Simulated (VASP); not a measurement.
# K3H5Pt (P4/mbm) in VASP: electric field gradients with r2SCAN

Aim: the electric field gradients of K3H5Pt with r2SCAN.

All numbers are computed with VASP 6.6.1; they aren't measurements. Logs are shortened: lines on timing, memory, paths and dates and some standing lists are left out, and cuts for length are marked.

### Step 1. The cell of the first run

The structure is tetragonal, space group P4/mbm (No. 127). The conventional cell has a = 7.360 Å, b = 7.360 Å, c = 5.714 Å, α = 90.00°, β = 90.00°, γ = 90.00°. K (site symmetry 4/m) has 10 H at 2.86 to 3.18 Å and 4 Pt at 3.68 Å and 8 K at 3.93 Å within 4.0 Å. K (site symmetry m2m) has 8 H at 2.69 to 2.82 Å and 2 Pt at 3.44 Å within 3.5 Å. H (site symmetry 4/m) has 6 K at 2.69 to 2.86 Å and 8 H at 3.42 Å within 3.5 Å. Within 2.2 Å of H (site symmetry m) lie 1 Pt at 1.65 Å. Pt (site symmetry mmm) has 4 H at 1.65 Å within 2.2 Å.

### Step 2. Electric field gradients, r2SCAN

POSCAR

```
K3H5Pt
1.0
    7.3600970900      0.0000000000      0.0000000000
    0.0000000000      7.3600970900      0.0000000000
    0.0000000000      0.0000000000      5.7141050700
K H Pt
6 10 2
Direct
    0.5000000000      0.5000000000      0.0000000000
    0.0000000000      0.0000000000      0.0000000000
    0.1837934200      0.6837934200      0.5000000000
    0.8162065800      0.3162065800      0.5000000000
    0.6837934200      0.8162065800      0.5000000000
    0.3162065800      0.1837934200      0.5000000000
    0.5000000000      0.5000000000      0.5000000000
    0.0000000000      0.0000000000      0.5000000000
    0.6131371500      0.1131371500      0.7985761300
    0.3868628500      0.8868628500      0.7985761300
    0.1131371500      0.3868628500      0.7985761300
    0.8868628500      0.6131371500      0.7985761300
    0.3868628500      0.8868628500      0.2014238700
    0.6131371500      0.1131371500      0.2014238700
    0.8868628500      0.6131371500      0.2014238700
    0.1131371500      0.3868628500      0.2014238700
    0.5000000000      0.0000000000      0.0000000000
    0.0000000000      0.5000000000      0.0000000000
```

INCAR.step1

```
  PREC = Accurate
  ENCUT = 520
  ISMEAR = -1
  SIGMA = 0.05
  LREAL = Auto
  LASPH = True
  NELM = 100
  NBANDS = 57
  GGA = PE
  ALGO = Normal
  EDIFF = 1E-4
  LWAVE = True
  LCHARG = False
```

INCAR.step2

```
  PREC = Accurate
  ENCUT = 520
  EDIFF = 1E-8
  ISMEAR = -1
  SIGMA = 0.05
  LREAL = Auto
  LASPH = True
  NELM = 100
  ALGO = Normal
  ISIF = 2
  LWAVE = False
  LCHARG = False
  METAGGA = R2SCAN
  LMIXTAU = True
  LEFG = True
  NBANDS = 57
  ISTART = 1
```

KPOINTS

```
Automatic mesh
0
Gamma
  4 4 5
```

Potentials or basis: VASP PAW PBE potentials, release 64 (K_sv, H, Pt).

The run is started by

```bash
$ cat potpaw_PBE.64/K_sv/POTCAR potpaw_PBE.64/H/POTCAR potpaw_PBE.64/Pt/POTCAR > POTCAR
$ cp INCAR.step1 INCAR
$ mpirun -np 1 vasp_std > vasp.out
$ cp INCAR.step2 INCAR
$ mpirun -np 1 vasp_std > vasp.out
```

OUTCAR:

```text
PREC = Accurate
   ENCUT = 520
   EDIFF = 1E-8
   ISMEAR = -1
   LREAL = Auto
   LASPH = True
   NELM = 100
   ISIF = 2
   METAGGA = R2SCAN
   ISTART = 1

 ion  position               nearest neighbor table
   1  0.500  0.500  0.000-
   2  0.000  0.000  0.000-
   3  0.184  0.684  0.500-  18 3.44  18 3.44   5 3.81   6 3.81   6 3.81   5 3.81
   4  0.816  0.316  0.500-  18 3.44  18 3.44   5 3.81   6 3.81   5 3.81   6 3.81
   5  0.684  0.816  0.500-  17 3.44  17 3.44   3 3.81   4 3.81   4 3.81   3 3.81
   6  0.316  0.184  0.500-  17 3.44  17 3.44   3 3.81   4 3.81   3 3.81   4 3.81
   7  0.500  0.500  0.500-
   8  0.000  0.000  0.500-
   9  0.613  0.113  0.799-  17 1.65
  10  0.387  0.887  0.799-  17 1.65
  11  0.113  0.387  0.799-  18 1.65
  12  0.887  0.613  0.799-  18 1.65
  13  0.387  0.887  0.201-  17 1.65
  14  0.613  0.113  0.201-  17 1.65
  15  0.887  0.613  0.201-  18 1.65
  16  0.113  0.387  0.201-  18 1.65
  17  0.500  0.000  0.000-   9 1.65  10 1.65  13 1.65  14 1.65   5 3.44   6 3.44   5 3.44   6 3.44

  18  0.000  0.500  0.000-  11 1.65  12 1.65  15 1.65  16 1.65   3 3.44   4 3.44   3 3.44   4 3.44

  LATTYP: Found a simple tetragonal cell.
 ALAT       =     7.3600970900
 C/A-ratio  =     0.7763627300

  Lattice vectors:

 A1 = (   7.3600970900,   0.0000000000,   0.0000000000)
 A2 = (   0.0000000000,   7.3600970900,   0.0000000000)
 A3 = (   0.0000000000,   0.0000000000,   5.7141050700)

Analysis of symmetry for initial positions (statically):
=====================================================================
 Subroutine PRICEL returns:
 Original cell was already a primitive cell.

 Routine SETGRP: Setting up the symmetry group for a
 simple tetragonal supercell.

 Subroutine GETGRP returns: Found 16 space group operations
 (whereof  8 operations were pure point group operations)
 out of a pool of 16 trial point group operations.

The static configuration has the point symmetry C_4h.
 The point group associated with its full space group is D_4h.

Analysis of symmetry for dynamics (positions and initial velocities):
=====================================================================
 Subroutine PRICEL returns:
 Original cell was already a primitive cell.

 Routine SETGRP: Setting up the symmetry group for a
 simple tetragonal supercell.

 Subroutine GETGRP returns: Found 16 space group operations
 (whereof  8 operations were pure point group operations)
 out of a pool of 16 trial point group operations.

The dynamic configuration has the point symmetry C_4h.
 The point group associated with its full space group is D_4h.

 Subroutine INISYM returns: Found 16 space group operations
 (whereof  8 operations are pure point group operations),
 and found     1 'primitive' translations

----------------------------------------------------------------------------------------

                                     Primitive cell

  volume of cell :     309.5390

  direct lattice vectors                    reciprocal lattice vectors
     7.360097090  0.000000000  0.000000000     0.135867773  0.000000000  0.000000000
     0.000000000  7.360097090  0.000000000     0.000000000  0.135867773  0.000000000
     0.000000000  0.000000000  5.714105070     0.000000000  0.000000000  0.175005532

  length of vectors
     7.360097090  7.360097090  5.714105070     0.135867773  0.135867773  0.175005532

  position of ions in fractional coordinates (direct lattice)
[... 100 lines left out ...]
   LSORBIT =      F    spin-orbit coupling
   LASPH  =      T    aspherical Exc in radial PAW
   ENCUT  =  520.0 eV  38.22 Ry    6.18 a.u.  13.68 13.68 10.62*2*pi/ulx,y,z
   NELM   =    100;   NELMIN=  2; NELMDL=  0     # of ELM steps
   EDIFF  = 0.1E-07   stopping-criterion for ELM
   LREAL  =      T    real-space projection
   EDIFFG = 0.1E-06   stopping-criterion for IOM
   NSW    =      0    number of steps for IOM
   IBRION =     -1    ionic relax: 0-MD 1-quasi-New 2-CG
   NFREE  =      0    steps in history (QN), initial steepest desc. (CG)
   ISIF   =      2    stress and relaxation
   ISYM   =      2    0-nonsym 1-usesym 2-fastsym
   POTIM  = 0.5000    time-step for ionic-motion
   TEBEG  =    0.0;   TEEND  =   0.0 temperature during run
   PSTRESS=    0.0 pullay stress
   NELECT =      84.0000    total number of electrons
   NUPDOWN=      -1.0000    fix difference up-down
   EMIN   =  10.00;   EMAX   =-10.00  energy-range for DOS
   EFERMI =   0.00;   METHOD = LEGACY
   ISMEAR =    -1;   SIGMA  =   0.05  broadening in eV -4-tet -1-fermi 0-gaus
   EFERMI_NEDOS =   21; number of points for ismear=-14 and -15
   IALGO  =     38    algorithm
   IMIX   =      4    mixing-type and parameters
     AMIX     =   0.40;   BMIX     =  1.00
     AMIX_MAG =   1.60;   BMIX_MAG =  1.00
  volume/ion in A,a.u.               =      17.20       116.05
  Fermi-wavevector in a.u.,A,eV,Ry     =   1.059895  2.002911 15.284476  1.123377
  Thomas-Fermi vector in A             =   2.195257
   LORBIT       =      0    0 simple, 1 ext, 2 COOP (PROOUT), +10 PAW based schemes
   METAGGA = R2SCAN    functional components
   LHFCALC =     F    Hartree Fock is set to
   AEXX    =    0.0000 exact exchange contribution
   IVDW    =     0    specifies the selected vdW correction
   LEPSILON=     F    determine dielectric tensor
   LRPA    =     F    only Hartree local field effects (RPA)
 non-spin polarized calculation
  energy-cutoff  :      520.00
  volume of cell :      309.54
 maximum number of plane-waves:      8385
 NGX is ok and might be reduce to    56
   NGX = 27   NGY = 27   NGZ = 21

 number of electron      84.0000004 magnetization

 Free energy of the ion-electron system (eV)
  ---------------------------------------------------
  ext. energy  EPLUGINS =         0.00000000
  ---------------------------------------------------
  free energy    TOTEN  =      -181.56460091 eV

  energy without entropy =     -181.56460091  energy(sigma->0) =     -181.56460091

 E-fermi :   0.4322     XC(G=0):  -8.4549

 val. band max:       -0.7032851563   @ k =   0.0000   0.0000   0.4000
 cond. band min:       2.8095184943   @ k =   0.2500   0.2500   0.0000
 fundamental gap:      3.5128036506
 Fermi energy:         0.4322239004

 k-point     1 :       0.0000    0.0000    0.0000
  band No.  band energies     occupation
      1     -31.1471      2.00000
      2     -31.1451      2.00000
      3     -30.8889      2.00000
      4     -30.8605      2.00000
      5     -30.8605      2.00000
      6     -30.8504      2.00000
[... 1015 lines left out ...]
     53       6.0398      0.00000
     54       6.0398      0.00000
 [bands above 54 left out]

------------------------ aborting loop because EDIFF is reached ----------------------------------------

  FORCE on cell =-STRESS in cart. coord.  units (eV):
  Direction    XX          YY          ZZ          XY          YZ          ZX
  --------------------------------------------------------------------------------------
  -------------------------------------------------------------------------------------
  Total       -0.1101639     -0.1101639     -0.0133894      0.0000000      0.0000000      0.0000000
  in kB       -0.5702097     -0.5702097     -0.0693039      0.0000000      0.0000000      0.0000000
  external PRESSURE =      -0.4032411 kB  Pullay stress =       0.0000000 kB

 VOLUME and BASIS-vectors are now :
 -----------------------------------------------------------------------------
  energy-cutoff  :      520.00
  volume of cell :      309.54
      direct lattice vectors                 reciprocal lattice vectors
     7.360097090  0.000000000  0.000000000     0.135867773  0.000000000  0.000000000
     0.000000000  7.360097090  0.000000000     0.000000000  0.135867773  0.000000000
     0.000000000  0.000000000  5.714105070     0.000000000  0.000000000  0.175005532

 POSITION                                       TOTAL-FORCE (eV/Angst)
 -----------------------------------------------------------------------------------
      3.68005      3.68005      0.00000         0.000000      0.000000     -0.000000
      0.00000      0.00000      0.00000         0.000000      0.000000     -0.000000
      1.35274      5.03279      2.85705         0.000776      0.000776     -0.000000
      6.00736      2.32731      2.85705        -0.000776     -0.000776     -0.000000
      5.03279      6.00736      2.85705         0.000776     -0.000776     -0.000000
      2.32731      1.35274      2.85705        -0.000776      0.000776     -0.000000
[... 10 lines left out ...]
      3.68005      0.00000      0.00000         0.000000      0.000000     -0.000000
      0.00000      3.68005      0.00000         0.000000      0.000000     -0.000000
 -----------------------------------------------------------------------------------
    total drift:                               -0.000000      0.000000      0.000000

  FREE ENERGIE OF THE ION-ELECTRON SYSTEM (eV)
  ---------------------------------------------------
  free  energy   TOTEN  =      -181.5646009087 eV

  energy  without entropy=     -181.5646009087  energy(sigma->0) =     -181.56460091

 Electric field gradients (V/A^2)
---------------------------------------------------------------------
 ion       V_xx      V_yy      V_zz      V_xy      V_xz      V_yz
---------------------------------------------------------------------
   1       4.296     4.296    -8.592    -0.000     0.000     0.000
   2       4.296     4.296    -8.592     0.000    -0.000     0.000
   3      -2.246    -2.246     4.492     9.290     0.000    -0.000
   4      -2.246    -2.246     4.492     9.290    -0.000    -0.000
   5      -2.246    -2.246     4.492    -9.290    -0.000    -0.000
   6      -2.246    -2.246     4.492    -9.290    -0.000     0.000
[... 10 lines left out ...]
  17     238.474   238.474  -476.948  -675.723     0.000     0.000
  18     238.474   238.474  -476.948   675.723    -0.000     0.000
---------------------------------------------------------------------

 Electric field gradients after diagonalization (V/A^2)
 (convention: |V_zz| > |V_xx| > |V_yy|)
----------------------------------------------------------------------
 ion       V_xx      V_yy      V_zz     asymmetry (V_yy - V_xx)/ V_zz
----------------------------------------------------------------------
   1       4.296     4.296    -8.592       0.000
   2       4.296     4.296    -8.592       0.000
   3       7.043     4.492   -11.536       0.221
   4       7.043     4.492   -11.536       0.221
   5       7.043     4.492   -11.536       0.221
   6       7.043     4.492   -11.536       0.221
[... 10 lines left out ...]
  17    -476.948  -437.250   914.197       0.043
  18    -476.948  -437.250   914.197       0.043
----------------------------------------------------------------------

           NMR quadrupolar parameters

 Cq : quadrupolar parameter    Cq=e*Q*V_zz/h
 eta: asymmetry parameters     (V_yy - V_xx)/ V_zz
 Q  : nuclear electric quadrupole moment in mb (millibarn)
----------------------------------------------------------------------
 ion       Cq(MHz)       eta       Q (mb)
----------------------------------------------------------------------
   1      -0.021       0.000       1.000
   2      -0.021       0.000       1.000
   3      -0.028       0.221       1.000
   4      -0.028       0.221       1.000
   5      -0.028       0.221       1.000
   6      -0.028       0.221       1.000
[... 10 lines left out ...]
  17       2.211       0.043       1.000
  18       2.211       0.043       1.000
----------------------------------------------------------------------
```

It took 15 min on 1 thread of Intel Xeon Platinum 8488C (Sapphire Rapids), shared host; peak memory 0.5 GiB.

What came out:

```
Free energy                             : -181.5646 eV
Pressure                                : 0.0 GPa
Largest force                           : 0.005 eV/Å
Band gap on the k mesh                  : 3.51 eV (least direct gap 3.82 eV)
Largest electric field gradient by atom : K -8.6, -11.5 (each value once); H -0.5, +13.2 (each value once); Pt +914.2 V/Å²
```

Forces in eV/Å, atoms in the order of the input:
```
K    0.000  0.000  0.000
K    0.000  0.000  0.000
K    0.001  0.001  0.000
K   -0.001 -0.001  0.000
K    0.001 -0.001  0.000
K   -0.001  0.001  0.000
H    0.000  0.000  0.000
H    0.000  0.000  0.000
H    0.002  0.002 -0.004
H   -0.002 -0.002 -0.004
H    0.002 -0.002 -0.004
H   -0.002  0.002 -0.004
H   -0.002 -0.002  0.004
H    0.002  0.002  0.004
H   -0.002  0.002  0.004
H    0.002 -0.002  0.004
Pt   0.000  0.000  0.000
Pt   0.000  0.000  0.000
```

Levels at points of the mesh, in eV from the valence-band top:
| k point | band 40 | band 41 | band 42 | band 43 | band 44 | band 45 |
| --- | --- | --- | --- | --- | --- | --- |
| (0.00, 0.00, 0.00) | -0.50 | -0.45 | -0.19 | 3.98 | 3.98 | 4.93 |
| (0.50, 0.00, 0.00) | -0.54 | -0.41 | -0.41 | 3.56 | 3.56 | 4.94 |
| (0.50, 0.50, 0.00) | -0.52 | -0.43 | -0.43 | 3.62 | 3.62 | 4.99 |

Electric field gradients, principal values (V/Å²):
```csv
atom,least,middle,greatest (by size)
1 K,4.296,4.296,-8.592
2 K,4.296,4.296,-8.592
3 K,4.492,7.043,-11.536
4 K,4.492,7.043,-11.536
5 K,4.492,7.043,-11.536
6 K,4.492,7.043,-11.536
7 H,0.240,0.240,-0.480
8 H,0.240,0.240,-0.480
9 H,-6.369,-6.863,13.232
10 H,-6.369,-6.863,13.232
11 H,-6.369,-6.863,13.232
12 H,-6.369,-6.863,13.232
13 H,-6.369,-6.863,13.232
14 H,-6.369,-6.863,13.232
15 H,-6.369,-6.863,13.232
16 H,-6.369,-6.863,13.232
17 Pt,-437.250,-476.948,914.197
18 Pt,-437.250,-476.948,914.197
```

Caveat: without QUAD_EFG the Cq values of the log hold for a quadrupole moment of 1 mb, not for the nuclei; the PAW data sets were made with another functional, which shifts forces and pressure a little; spin-orbit coupling is left out, which moves the levels of the heavy elements.
